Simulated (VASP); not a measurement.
## LuCd under changes of volume

One of the cells (24.617 Å³/atom); the others are scaled copies at fixed shape and fractional positions:

```xyz
2
Lattice="3.6651 0.0000 0.0000 0.0000 3.6651 0.0000 0.0000 0.0000 3.6651" Properties=species:S:1:pos:R:3 pbc="T T T"
Lu    1.8326    1.8326    1.8326
Cd    0.0000    0.0000    0.0000
```

The cell comes from a database or a generator and needn't be the stable form of this composition.

| Item | Value |
| --- | --- |
| Program | VASP 6.6.1 |
| Functional | PBE |
| Potentials or basis | VASP PAW PBE potentials, release 64 (Lu, Cd) |
| Cutoff | 520 eV |
| k mesh | 7 × 7 × 7 |
| Occupations | fermi-dirac, width 0.05 eV |
| Spin | no spin polarisation |

```tsv
volume (Å³/atom)	energy over the lowest point (meV/atom)	pressure (GPa)
22.686	?	?
23.169	23.77	5.0
23.651	11.29	3.3
24.617	0.00	0.5
25.099	0.29	-0.7
25.582	3.96	-1.8
```

What does the run at 22.686 Å³/atom give?

Energy over the lowest point 41.49 meV/atom; pressure 6.8 GPa.

Worked out: A Birch-Murnaghan fit of order 3 (a polynomial in V^(-2/3)) to the other rows has its minimum at 24.82 Å³/atom with B0 = V·E''(V) = 62 GPa and B' = 4.7. It gives 41.59 meV/atom at 22.686 Å³/atom, against the run's 41.49, and -dE/dV = 6.9 GPa, against 6.8.

Energies are extrapolated to zero smearing.

Run times: 6 timed runs behind this (PBE equation of state; inputs of 2 atoms) needed 14 to 19 s of wall time each (median 17 s), on one MPI rank of Intel Xeon 6975P-C (Granite Rapids). Launch command: `mpirun -np 1 vasp_std > vasp.out`. The hosts were shared with other jobs.
